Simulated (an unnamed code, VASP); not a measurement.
AgB2: VASP beside the unnamed code

```xyz
3
Lattice="3.0197 0.0000 0.0000 -1.5099 2.6152 0.0000 0.0000 0.0000 3.2613" Properties=species:S:1:pos:R:3 pbc="T T T"
Ag    0.0000    0.0000    0.0000
B     0.0000    1.7434    1.6306
B     1.5099    0.8717    1.6306
```

Alike in both runs: task relaxation of cell and atoms; functional PBE; k mesh 10 × 10 × 8; occupations gaussian, width 0.05 eV; no spin polarisation.

|  | VASP | unnamed code |
| --- | --- | --- |
| version | VASP 6.6.1 | unnamed code |
| potentials or method | VASP PAW PBE potentials, release 64 (Ag, B) | scalar-relativistic, plane waves, PAW |
| plane-wave cutoff (eV) | 600 | 420 |
| valence electrons in the cell | 17 | 25 |

```tsv
	VASP	unnamed code	unnamed code less VASP
gap on the k mesh at the Fermi level, each at its own relaxed structure (eV)	none	none	-
relaxed volume (Å³/atom)	10.73	10.74	+0.008
relaxed cell length with the largest relative difference (Å)	4.084	4.087	+0.0027
energy change over the relaxation (meV/atom)	-384	-387	-2.5
```

A gap of «none» marks a metal or a gap that the smearing closes. The two sets of potentials don't hold the same shells in valence.

Caveats: the volume moved by over 15 %; the volume moved by +25 % from the deposited cell, more than functionals usually miss. Zero-point motion and thermal expansion aren't in these numbers. PBE usually gives volumes a little too large and moduli too small.

How long it took:

|  | VASP | unnamed code |
| --- | --- | --- |
| wall time | not given | 15 s |
| run on | 1 core | 8 threads |
| processor | Intel Xeon Platinum 8375C (Ice Lake) | not recorded |
| launch command | `mpirun -np 1 vasp_std > vasp.out` | `dft run input.yaml --threads 8 --pin off --max-ram 12288MiB --backend cpu --events-out ev --progress --plain --runs-dir out` |

Each run was timed once on a host shared with other jobs, which can slow it. The unnamed code's time covers its whole relaxation, of 12 steps. The unnamed code was a development build. These times show the scale of the cost.
